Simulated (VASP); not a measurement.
GdPd3: electric field gradients with LDA+U

GdPd3:

```
Gd Pd
1.0
     4.08000    0.00000    0.00000
     0.00000    4.08000    0.00000
     0.00000    0.00000    4.08000
Gd Pd
1 3
Cartesian
  0.0000 0.0000 0.0000
  0.0000 2.0400 2.0400
  2.0400 0.0000 2.0400
  2.0400 2.0400 0.0000
```

```
Program                : VASP 6.6.1
Task                   : electric field gradients
Functional             : LDA
Potentials or basis    : VASP PAW PBE potentials, release 64 (Gd, Pd)
Cutoff                 : 520 eV
k mesh                 : 8 × 8 × 8
Occupations            : fermi-dirac, width 0.05 eV
Spin                   : collinear spin, ferromagnetic start
Starting moments       : [7.0, 0.0, 0.0, 0.0] μB
Hubbard terms          : Gd f U = 6.0 eV
Further INCAR settings : ALGO = Normal; EDIFF = 1e-07
```

```json
{
 "Pressure": "-4.1 GPa",
 "Band gap on the k mesh": "none (metal or under the smearing width)",
 "Net moment": "7.02 μB per cell",
 "Site moments": "Gd +6.90; Pd -0.03 μB",
 "Valence electrons inside the program's atomic spheres": "Gd 15.26; Pd 9.48"
}
```

Levels at points of the mesh, in eV from the Fermi level:
Spin up:
```csv
k point,band 25,band 26,band 27,band 28,band 29,band 30
"(0.00, 0.00, 0.00)",0.04,0.04,0.04,3.66,3.66,3.84
"(0.50, 0.00, 0.00)",-1.51,-1.39,-0.77,0.04,2.12,2.12
"(0.50, 0.50, 0.00)",-1.70,-1.48,-1.26,-0.94,2.22,2.22
"(0.50, 0.50, 0.50)",-0.29,-0.29,0.84,2.26,2.26,2.26
```
Spin down:
```tsv
k point	band 16	band 17	band 18	band 19	band 20	band 21	band 22	band 23	band 24	band 25
(0.00, 0.00, 0.00)	-0.94	-0.45	0.02	0.02	0.02	3.35	3.35	3.35	3.92	3.92
(0.50, 0.00, 0.00)	-1.61	-1.61	-1.48	-1.39	-0.82	0.02	2.59	2.59	3.27	3.98
(0.50, 0.50, 0.00)	-2.01	-1.73	-1.73	-1.64	-1.27	-0.61	2.30	2.30	3.54	3.54
(0.50, 0.50, 0.50)	-1.92	-0.31	-0.31	-0.31	0.69	2.51	2.51	2.51	2.92	2.92
```

Electric field gradients, principal values (V/Å²):
```
atom     Vxx     Vyy      Vzz
1 Gd   0.000   0.000    0.000
2 Pd  31.996  31.996  -63.992
3 Pd  31.996  31.996  -63.992
4 Pd  31.996  31.996  -63.992
```

Eigenvalues of the final occupation matrices:
| site | spin | trace | eigenvalues |
| --- | --- | --- | --- |
| site 1 f | 1 | 6.94 | 0.99 0.99 0.99 0.99 0.99 0.99 0.99 |
| site 1 f | 2 | 0.05 | 0.01 0.01 0.01 0.01 0.01 0.01 0.01 |

Run time: 2.9 min on 1 thread of Intel(R) Xeon(R) Platinum 8375C CPU @ 2.90GHz (Ice Lake), with other jobs on the host, peak memory 0.26 GiB.

Caveat: the PAW data sets were made with another functional, which shifts forces and pressure a little; spin-orbit coupling is left out, which moves the levels of the heavy elements. The state reached can hang on the start; a lower one may exist.
